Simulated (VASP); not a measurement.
# Ga16O23 (a cell with a defect) in VASP: relaxation of the atoms with PBE

Aim: the relaxation of the atoms of Ga16O23 (a cell with a defect) with PBE.

Everything below comes from runs of VASP 6.6.1. Logs are shortened: lines on timing, memory, paths and dates and some standing lists are left out, and cuts for length are marked.

### 1 The cell of the first run

The cell holds a defect, 39 atoms: a = 5.399 Å, b = 10.798 Å, c = 10.798 Å, α = 55.86°, β = 55.86°, γ = 55.86°.

### 2 Relaxation of the atoms, PBE

INCAR reads:

```
SYSTEM = Ga16O23
  PREC = Accurate
  ENCUT = 520
  EDIFF = 1E-7
  ISMEAR = -1
  SIGMA = 0.01
  LREAL = Auto
  LASPH = .True.
  NELM = 120
  ALGO = Normal
  ISIF = 2
  LWAVE = .False.
  LCHARG = .False.
  GGA = PE
  IBRION = 2
  NSW = 100
  EDIFFG = -0.03
  NELECT = 345.0
  GGA_COMPAT = .False.
  NELMIN = 4
```

KPOINTS reads:

```
Automatic mesh
0
Gamma
  1 1 1
  0.25 0.25 0.25
```

POSCAR reads:

```
Ga16O23
1.0
    2.5289754500      1.4601046700      4.5413080100
   -5.0579508900      2.9202093400      9.0826160100
    0.0000000000     -5.8404185800      9.0826160400
Ga O
16 23
Direct
    0.8558413500      0.4279206800      0.4279206800
    0.6441586500      0.3220793200      0.3220793200
    0.1441586500      0.0720793200      0.0720793200
    0.3558413500      0.1779206800      0.1779206800
    0.8558413500      0.4279206800      0.9279206800
    0.6441586500      0.3220793200      0.8220793200
    0.1441586500      0.0720793200      0.5720793200
    0.3558413500      0.1779206800      0.6779206800
    0.8558413500      0.9279206800      0.4279206800
    0.6441586500      0.8220793200      0.3220793200
    0.1441586500      0.5720793200      0.0720793200
    0.3558413500      0.6779206800      0.1779206800
    0.8558413500      0.9279206800      0.9279206800
    0.6441586500      0.8220793200      0.8220793200
    0.1441586500      0.5720793200      0.5720793200
    0.3558413500      0.6779206800      0.6779206800
    0.7500000000      0.2234501500      0.0265498500
    0.4469003100      0.0265498500      0.3750000000
    0.0530996900      0.3750000000      0.2234501500
    0.2500000000      0.2765498500      0.4734501500
    0.9469003100      0.1250000000      0.2765498500
    0.5530996900      0.4734501500      0.1250000000
    0.7500000000      0.2234501500      0.5265498500
    0.4469003100      0.0265498500      0.8750000000
    0.0530996900      0.3750000000      0.7234501500
    0.2500000000      0.2765498500      0.9734501500
    0.9469003100      0.1250000000      0.7765498500
    0.5530996900      0.4734501500      0.6250000000
    0.7500000000      0.7234501500      0.0265498500
    0.0530996900      0.8750000000      0.2234501500
    0.2500000000      0.7765498500      0.4734501500
    0.9469003100      0.6250000000      0.2765498500
    0.5530996900      0.9734501500      0.1250000000
    0.7500000000      0.7234501500      0.5265498500
    0.4469003100      0.5265498500      0.8750000000
    0.0530996900      0.8750000000      0.7234501500
    0.2500000000      0.7765498500      0.9734501500
    0.9469003100      0.6250000000      0.7765498500
    0.5530996900      0.9734501500      0.6250000000
```

Potentials or basis: VASP PAW PBE potentials, release 64 (Ga_d, O).

On the command line:

```bash
> cat potpaw_PBE.64/Ga_d/POTCAR potpaw_PBE.64/O/POTCAR > POTCAR
> mpirun -np 1 vasp_std > vasp.out
```

OUTCAR:

```text
SYSTEM = Ga16O23
   PREC = Accurate
   ENCUT = 520
   EDIFF = 1E-7
   ISMEAR = -1
   LREAL = Auto
   LASPH = .True.
   NELM = 120
   ISIF = 2
   GGA = PE
   IBRION = 2
   NSW = 100
   EDIFFG = -0.03
   NELECT = 345.0
   NELMIN = 4

 ion  position               nearest neighbor table
   1  0.856  0.428  0.428-  28 1.95  32 1.95  20 1.95  23 2.10  19 2.10   2 2.88
   2  0.644  0.322  0.322-  21 1.95  22 1.95  20 1.95  19 2.10  23 2.10   1 2.88
   3  0.144  0.072  0.072-  24 1.95  30 1.95  17 1.95  33 2.10  26 2.10  21 2.10   4 2.88
   4  0.356  0.178  0.178-  19 1.95  18 1.95  17 1.95  21 2.10  26 2.10  33 2.10   3 2.88
   5  0.856  0.428  0.928-  22 1.95  38 1.95  26 1.95  35 2.10  17 2.10  25 2.10   6 2.88
   6  0.644  0.322  0.822-  27 1.95  28 1.95  26 1.95  25 2.10  17 2.10  35 2.10   5 2.88
   7  0.144  0.072  0.572-  18 1.95  36 1.95  23 1.95  39 2.10  20 2.10  27 2.10   8 2.88
   8  0.356  0.178  0.678-  25 1.95  24 1.95  23 1.95  27 2.10  20 2.10  39 2.10   7 2.88
   9  0.856  0.928  0.428-  39 1.95  21 1.95  31 1.95  18 2.10  34 2.10  30 2.10  10 2.88
  10  0.644  0.822  0.322-  32 1.95  33 1.95  31 1.95  30 2.10  34 2.10  18 2.10   9 2.88
  11  0.144  0.572  0.072-  35 1.95  19 1.95  29 1.95  22 2.10  37 2.10  32 2.10  12 2.88
  12  0.356  0.678  0.178-  30 1.95  29 1.95  32 2.10  37 2.10  22 2.10  11 2.88
  13  0.856  0.928  0.928-  33 1.95  27 1.95  37 1.95  24 2.10  29 2.10  36 2.10  14 2.88
  14  0.644  0.822  0.822-  38 1.95  39 1.95  37 1.95  36 2.10  29 2.10  24 2.10  13 2.88
  15  0.144  0.572  0.572-  25 1.95  34 1.95  28 2.10  31 2.10  38 2.10  16 2.88
  16  0.356  0.678  0.678-  36 1.95  35 1.95  34 1.95  38 2.10  31 2.10  28 2.10  15 2.88
  17  0.750  0.223  0.027-   4 1.95   3 1.95   6 2.10   5 2.10
[... 20 lines left out ...]
  38  0.947  0.625  0.777-  14 1.95   5 1.95  16 2.10  15 2.10
  39  0.553  0.973  0.625-   9 1.95  14 1.95   7 2.10   8 2.10

  LATTYP: Found a base centered monoclinic cell.
 ALAT       =    14.7964817495
 B/A-ratio  =     0.6836693984
 C/A-ratio  =     0.3648959286
 COS(beta)  =    -0.0893299994

  Lattice vectors:

 A1 = (   7.5869263400,  -1.4601046700,  -4.5413080000)
 A2 = (   2.5289754500,   7.3005232500,  -4.5413080300)
 A3 = (   2.5289754500,   1.4601046700,   4.5413080100)

Analysis of symmetry for initial positions (statically):
=====================================================================
 Subroutine PRICEL returns:
 Original cell was already a primitive cell.

 Routine SETGRP: Setting up the symmetry group for a
 base centered monoclinic supercell.

 Subroutine GETGRP returns: Found  1 space group operations
 (whereof  1 operations were pure point group operations)
 out of a pool of  4 trial point group operations.

The static configuration has the point symmetry C_1 .

Analysis of symmetry for dynamics (positions and initial velocities):
=====================================================================
 Subroutine PRICEL returns:
 Original cell was already a primitive cell.

 Routine SETGRP: Setting up the symmetry group for a
 base centered monoclinic supercell.

 Subroutine GETGRP returns: Found  1 space group operations
 (whereof  1 operations were pure point group operations)
 out of a pool of  4 trial point group operations.

The dynamic configuration has the point symmetry C_1 .

 Subroutine INISYM returns: Found  1 space group operations
 (whereof  1 operations are pure point group operations),
 and found     1 'primitive' translations

----------------------------------------------------------------------------------------

                                     Primitive cell

  volume of cell :     402.4582

  direct lattice vectors                    reciprocal lattice vectors
     2.528975450  1.460104670  4.541308010     0.197708523  0.114147069  0.073400291
    -5.057950890  2.920209340  9.082616010    -0.098854261  0.057073535  0.036700146
     0.000000000 -5.840418580  9.082616040    -0.000000000 -0.114147069  0.036700146

  length of vectors
     5.399175948 10.798351883 10.798351880     0.239803703  0.119901852  0.119901852

  position of ions in fractional coordinates (direct lattice)
     0.855841350  0.427920680  0.427920680
     0.644158650  0.322079320  0.322079320
     0.144158650  0.072079320  0.072079320
     0.355841350  0.177920680  0.177920680
     0.855841350  0.427920680  0.927920680
     0.644158650  0.322079320  0.822079320
[... 31 lines left out ...]
     0.946900310  0.625000000  0.776549850
     0.553099690  0.973450150  0.625000000

  ion indices of the primitive-cell ions
   primitive index   ion index
                 1           1
                 2           2
                 3           3
                 4           4
                 5           5
                 6           6
[... 31 lines left out ...]
                38          38
                39          39

----------------------------------------------------------------------------------------

 KPOINTS: Automatic mesh

Automatic generation of k-mesh.
 Grid dimensions read from file:
 generate k-points for:    1    1    1

 Generating k-lattice:

  Cartesian coordinates                     Fractional coordinates (reciprocal lattice)
     0.197708523  0.114147069  0.073400291     1.000000000  0.000000000  0.000000000
    -0.098854261  0.057073535  0.036700146     0.000000000  1.000000000  0.000000000
    -0.000000000 -0.114147069  0.036700146     0.000000000  0.000000000  1.000000000

  Length of vectors
     0.239803703  0.119901852  0.119901852

  Shift w.r.t. Gamma in fractional coordinates (k-lattice)
     0.250000000  0.250000000  0.250000000

 Subroutine IBZKPT returns following result:
 ===========================================

 Found      1 irreducible k-points:

 Following reciprocal coordinates:
            Coordinates               Weight
  0.250000  0.250000  0.250000      2.000000
   k-points           NKPTS =      1   k-points in BZ     NKDIM =      1   number of bands    NBANDS=    207
   number of dos      NEDOS =    301   number of ions     NIONS =     39
   total plane-waves  NPLWV = 256000
   dimension x,y,z NGX =    40 NGY =   80 NGZ =   80
   dimension x,y,z NGXF=    80 NGYF=  160 NGZF=  160
   ions per type =              16  23
   NGX,Y,Z   is equivalent  to a cutoff of  12.32, 12.32, 12.32 a.u.
   NGXF,Y,Z  is equivalent  to a cutoff of  24.63, 24.63, 24.63 a.u.
 SYSTEM =  Ga16O23
   PREC   = accura    normal or accurate (medium, high low for compatibility)
   ISTART =      0    job   : 0-new  1-cont  2-samecut
   ICHARG =      2    charge: 1-file 2-atom 10-const
   ISPIN  =      1    spin polarized calculation?
   LNONCOLLINEAR =      F non collinear calculations
   LSORBIT =      F    spin-orbit coupling
   LASPH  =      T    aspherical Exc in radial PAW
   ENCUT  =  520.0 eV  38.22 Ry    6.18 a.u.  10.04 20.08 20.08*2*pi/ulx,y,z
   NELM   =    120;   NELMIN=  4; NELMDL= -5     # of ELM steps
   EDIFF  = 0.1E-06   stopping-criterion for ELM
   LREAL  =      T    real-space projection
   EDIFFG = -.3E-01   stopping-criterion for IOM
   NSW    =    100    number of steps for IOM
   IBRION =      2    ionic relax: 0-MD 1-quasi-New 2-CG
   NFREE  =      1    steps in history (QN), initial steepest desc. (CG)
   ISIF   =      2    stress and relaxation
   ISYM   =      2    0-nonsym 1-usesym 2-fastsym
   POTIM  = 0.5000    time-step for ionic-motion
   TEBEG  =    0.0;   TEEND  =   0.0 temperature during run
   PSTRESS=    0.0 pullay stress
   NELECT =     345.0000    total number of electrons
   NUPDOWN=      -1.0000    fix difference up-down
   EMIN   =  10.00;   EMAX   =-10.00  energy-range for DOS
   EFERMI =   0.00;   METHOD = LEGACY
   ISMEAR =    -1;   SIGMA  =   0.01  broadening in eV -4-tet -1-fermi 0-gaus
   EFERMI_NEDOS =   21; number of points for ismear=-14 and -15
   IALGO  =     38    algorithm
   IMIX   =      4    mixing-type and parameters
     AMIX     =   0.40;   BMIX     =  1.00
     AMIX_MAG =   1.60;   BMIX_MAG =  1.00
  volume/ion in A,a.u.               =      10.32        69.64
  Fermi-wavevector in a.u.,A,eV,Ry     =   1.555157  2.938821 32.905875  2.418514
  Thomas-Fermi vector in A             =   2.659139
   LORBIT       =      0    0 simple, 1 ext, 2 COOP (PROOUT), +10 PAW based schemes
   GGA     = PE    functional components
   LHFCALC =     F    Hartree Fock is set to
   AEXX    =    0.0000 exact exchange contribution
   IVDW    =     0    specifies the selected vdW correction
   LEPSILON=     F    determine dielectric tensor
   LRPA    =     F    only Hartree local field effects (RPA)
 conjugate gradient relaxation of ions
 non-spin polarized calculation
  energy-cutoff  :      520.00
  volume of cell :      402.46
 maximum number of plane-waves:     10836
 NGX is ok and might be reduce to    40
   NGX = 21   NGY = 41   NGZ = 41

--------------------------------------- Ionic step        1  -------------------------------------------

 number of electron     345.0000017 magnetization

 Free energy of the ion-electron system (eV)
  ---------------------------------------------------
  ext. energy  EPLUGINS =         0.00000000
  ---------------------------------------------------
  free energy    TOTEN  =      -233.51242724 eV

  energy without entropy =     -233.49856429  energy(sigma->0) =     -233.50549577

------------------------ aborting loop because EDIFF is reached ----------------------------------------

  FORCE on cell =-STRESS in cart. coord.  units (eV):
  Direction    XX          YY          ZZ          XY          YZ          ZX
  --------------------------------------------------------------------------------------
  -------------------------------------------------------------------------------------
  Total       -7.9899727     -9.2343598     -9.5003969     -0.1569816     -0.0652530      0.0346085
  in kB      -31.8079060    -36.7617837    -37.8208714     -0.6249402     -0.2597709      0.1377755
  external PRESSURE =     -35.4635204 kB  Pullay stress =       0.0000000 kB
[... 200 lines left out ...]
  FREE ENERGIE OF THE ION-ELECTRON SYSTEM (eV)
  ---------------------------------------------------
  free  energy   TOTEN  =      -233.8755190459 eV

  energy  without entropy=     -233.8616561023  energy(sigma->0) =     -233.86858757

[... ionic steps 4 to 15 ...]

--------------------------------------- Ionic step       16  -------------------------------------------

 number of electron     345.0000015 magnetization

------------------------ aborting loop because EDIFF is reached ----------------------------------------
[... 141 lines left out ...]
--------------------------------------- Ionic step       18  -------------------------------------------

 number of electron     345.0000015 magnetization

 Free energy of the ion-electron system (eV)
  ---------------------------------------------------
  ext. energy  EPLUGINS =         0.00000000
  ---------------------------------------------------
  free energy    TOTEN  =      -234.04912575 eV

  energy without entropy =     -234.03526281  energy(sigma->0) =     -234.04219428

 E-fermi :   6.3303     XC(G=0): -11.8177

 val. band max:        6.3302736082   @ k =   0.2500   0.2500   0.2500
 cond. band min:       8.2254981995   @ k =   0.2500   0.2500   0.2500
 fundamental gap:      1.8952245913
 Fermi energy:         6.3302736082

 k-point     1 :       0.2500    0.2500    0.2500
  band No.  band energies     occupation
      1     -14.5306      2.00000
      2     -13.8378      2.00000
      3     -13.7884      2.00000
      4     -13.7689      2.00000
      5     -13.7028      2.00000
      6     -13.6667      2.00000
[... 176 lines left out ...]
    183      10.5335      0.00000
    184      10.5727      0.00000
 [bands above 184 left out]

------------------------ aborting loop because EDIFF is reached ----------------------------------------

  FORCE on cell =-STRESS in cart. coord.  units (eV):
  Direction    XX          YY          ZZ          XY          YZ          ZX
  --------------------------------------------------------------------------------------
  -------------------------------------------------------------------------------------
  Total       -2.9272333     -4.2164080     -6.1593856     -0.1940365     -0.4481703      0.3013894
  in kB      -11.6532515    -16.7854279    -24.5203789     -0.7724552     -1.7841561      1.1998248
  external PRESSURE =     -17.6530194 kB  Pullay stress =       0.0000000 kB
[... 54 lines left out ...]
  FREE ENERGIE OF THE ION-ELECTRON SYSTEM (eV)
  ---------------------------------------------------
  free  energy   TOTEN  =      -234.0491257498 eV

  energy  without entropy=     -234.0352628062  energy(sigma->0) =     -234.04219428

 reached required accuracy - stopping structural energy minimisation
```

Wall time 1.7 h (1 thread of Intel Xeon 8259CL, shared host); peak memory 0.65 GiB.

What came out:

- Free energy: -234.0491 eV
- Energy gained by relaxing: 13.8 meV/atom
- Ionic steps: 18
- Largest force after relaxing: 0.020 eV/Å

Forces on the atoms (eV/Å):
```
Ga  -0.001 -0.002  0.004
Ga  -0.010  0.007  0.002
Ga   0.005  0.002 -0.013
Ga  -0.005  0.001  0.006
Ga  -0.003  0.003  0.003
Ga   0.005 -0.003  0.010
Ga   0.007 -0.002  0.000
Ga   0.009 -0.006  0.008
Ga  -0.004  0.001 -0.005
Ga   0.006  0.000  0.006
Ga   0.003 -0.001 -0.001
Ga   0.003  0.005 -0.005
Ga   0.005  0.003 -0.009
Ga  -0.002 -0.001 -0.003
Ga  -0.003 -0.001 -0.007
Ga   0.001  0.003  0.009
O   -0.004  0.002  0.007
O   -0.011  0.006  0.005
O    0.007 -0.006 -0.004
O    0.000 -0.007  0.006
O    0.009 -0.004 -0.008
O    0.003 -0.002  0.002
O   -0.005 -0.008 -0.004
O   -0.010 -0.004  0.000
O    0.004 -0.007  0.003
O    0.009  0.001  0.002
O    0.002 -0.002  0.002
O    0.001 -0.002  0.007
O   -0.004  0.015 -0.013
O   -0.005 -0.001  0.004
O    0.003  0.004 -0.004
O   -0.002  0.004 -0.006
O   -0.014 -0.005 -0.005
O    0.003  0.004 -0.006
O   -0.004  0.004  0.003
O    0.000 -0.006 -0.006
O    0.000 -0.001  0.001
O    0.002  0.005 -0.001
O   -0.001  0.000  0.011
```

The path:
```
step  energy change (eV)  largest force (eV/Å)  pressure (GPa)
   1              0.0000                1.6314           -3.55
   2             -0.3567                0.7891           -2.57
   3             -0.3631                0.6463           -2.73
   4             -0.4667                0.2697           -2.40
   5             -0.4746                0.2944           -2.26
   6             -0.5042                0.1618           -2.12
   7             -0.5057                0.2053           -2.08
   8             -0.5210                0.0918           -1.98
   9             -0.5228                0.1209           -1.93
  10             -0.5294                0.0755           -1.87
  11             -0.5299                0.0921           -1.85
  12             -0.5336                0.0617           -1.81
  13             -0.5338                0.0678           -1.80
  14             -0.5356                0.0486           -1.78
  15             -0.5356                0.0477           -1.78
  16             -0.5363                0.0334           -1.77
  17             -0.5363                0.0359           -1.77
  18             -0.5367                0.0200           -1.77
```

Final structure:
```yaml
crystal:
  lattice:
    - [2.52898, 1.46010, 4.54131]
    - [-5.05795, 2.92021, 9.08262]
    - [0.00000, -5.84042, 9.08262]
  atoms:
    - { symbol: Ga, position: [0.88034, 0.42179, 0.43301] }
    - { symbol: Ga, position: [0.66792, 0.30912, 0.31764] }
    - { symbol: Ga, position: [0.14769, 0.07075, 0.07104] }
    - { symbol: Ga, position: [0.36294, 0.17593, 0.17655] }
    - { symbol: Ga, position: [0.85040, 0.42662, 0.93302] }
    - { symbol: Ga, position: [0.64185, 0.32170, 0.82313] }
    - { symbol: Ga, position: [0.14549, 0.07035, 0.57277] }
    - { symbol: Ga, position: [0.35653, 0.18064, 0.67729] }
    - { symbol: Ga, position: [0.85555, 0.92502, 0.42779] }
    - { symbol: Ga, position: [0.63962, 0.82213, 0.32182] }
    - { symbol: Ga, position: [0.13161, 0.57221, 0.07156] }
    - { symbol: Ga, position: [0.34581, 0.68552, 0.16419] }
    - { symbol: Ga, position: [0.85442, 0.93071, 0.92615] }
    - { symbol: Ga, position: [0.64366, 0.82590, 0.81803] }
    - { symbol: Ga, position: [0.12952, 0.57544, 0.58658] }
    - { symbol: Ga, position: [0.35789, 0.67899, 0.68029] }
    - { symbol: O, position: [0.75119, 0.22452, 0.02660] }
    - { symbol: O, position: [0.44528, 0.02653, 0.37526] }
    - { symbol: O, position: [0.03993, 0.37719, 0.22847] }
    - { symbol: O, position: [0.26680, 0.27885, 0.47176] }
    - { symbol: O, position: [0.95750, 0.11821, 0.27564] }
    - { symbol: O, position: [0.54754, 0.47351, 0.13260] }
    - { symbol: O, position: [0.74769, 0.23322, 0.52128] }
    - { symbol: O, position: [0.44735, 0.02753, 0.87317] }
    - { symbol: O, position: [0.05177, 0.37663, 0.72247] }
    - { symbol: O, position: [0.24777, 0.27702, 0.97569] }
    - { symbol: O, position: [0.94748, 0.12728, 0.77286] }
    - { symbol: O, position: [0.55219, 0.47427, 0.62240] }
    - { symbol: O, position: [0.74440, 0.72504, 0.02667] }
    - { symbol: O, position: [0.05276, 0.87272, 0.22355] }
    - { symbol: O, position: [0.25030, 0.77248, 0.47331] }
    - { symbol: O, position: [0.93805, 0.62353, 0.27855] }
    - { symbol: O, position: [0.55628, 0.97332, 0.12349] }
    - { symbol: O, position: [0.75135, 0.72219, 0.52657] }
    - { symbol: O, position: [0.44613, 0.52545, 0.87710] }
    - { symbol: O, position: [0.05097, 0.87573, 0.72291] }
    - { symbol: O, position: [0.24981, 0.77610, 0.97043] }
    - { symbol: O, position: [0.94485, 0.62392, 0.78108] }
    - { symbol: O, position: [0.55448, 0.97538, 0.62225] }
```

Levels at points of the mesh, in eV from the Fermi level:
| k point | band 168 | band 169 | band 170 | band 171 | band 172 | band 173 | band 174 | band 175 | band 176 | band 177 |
| --- | --- | --- | --- | --- | --- | --- | --- | --- | --- | --- |
| (0.25, 0.25, 0.25) | -2.74 | -2.73 | -2.66 | -2.64 | -2.50 | 0.00 | 1.90 | 2.48 | 3.11 | 3.44 |

Caveat: the k points lie up to 1.17 Å⁻¹ apart, too coarse for converged energies and pressures of a metal; the cell carries a net charge on a neutralising background, which shifts energy and pressure; the cell is charged against a uniform background, so pressure and absolute levels hang on convention; an odd number of electrons without spin polarisation forces a metal; a magnetic or distorted state may lie lower.
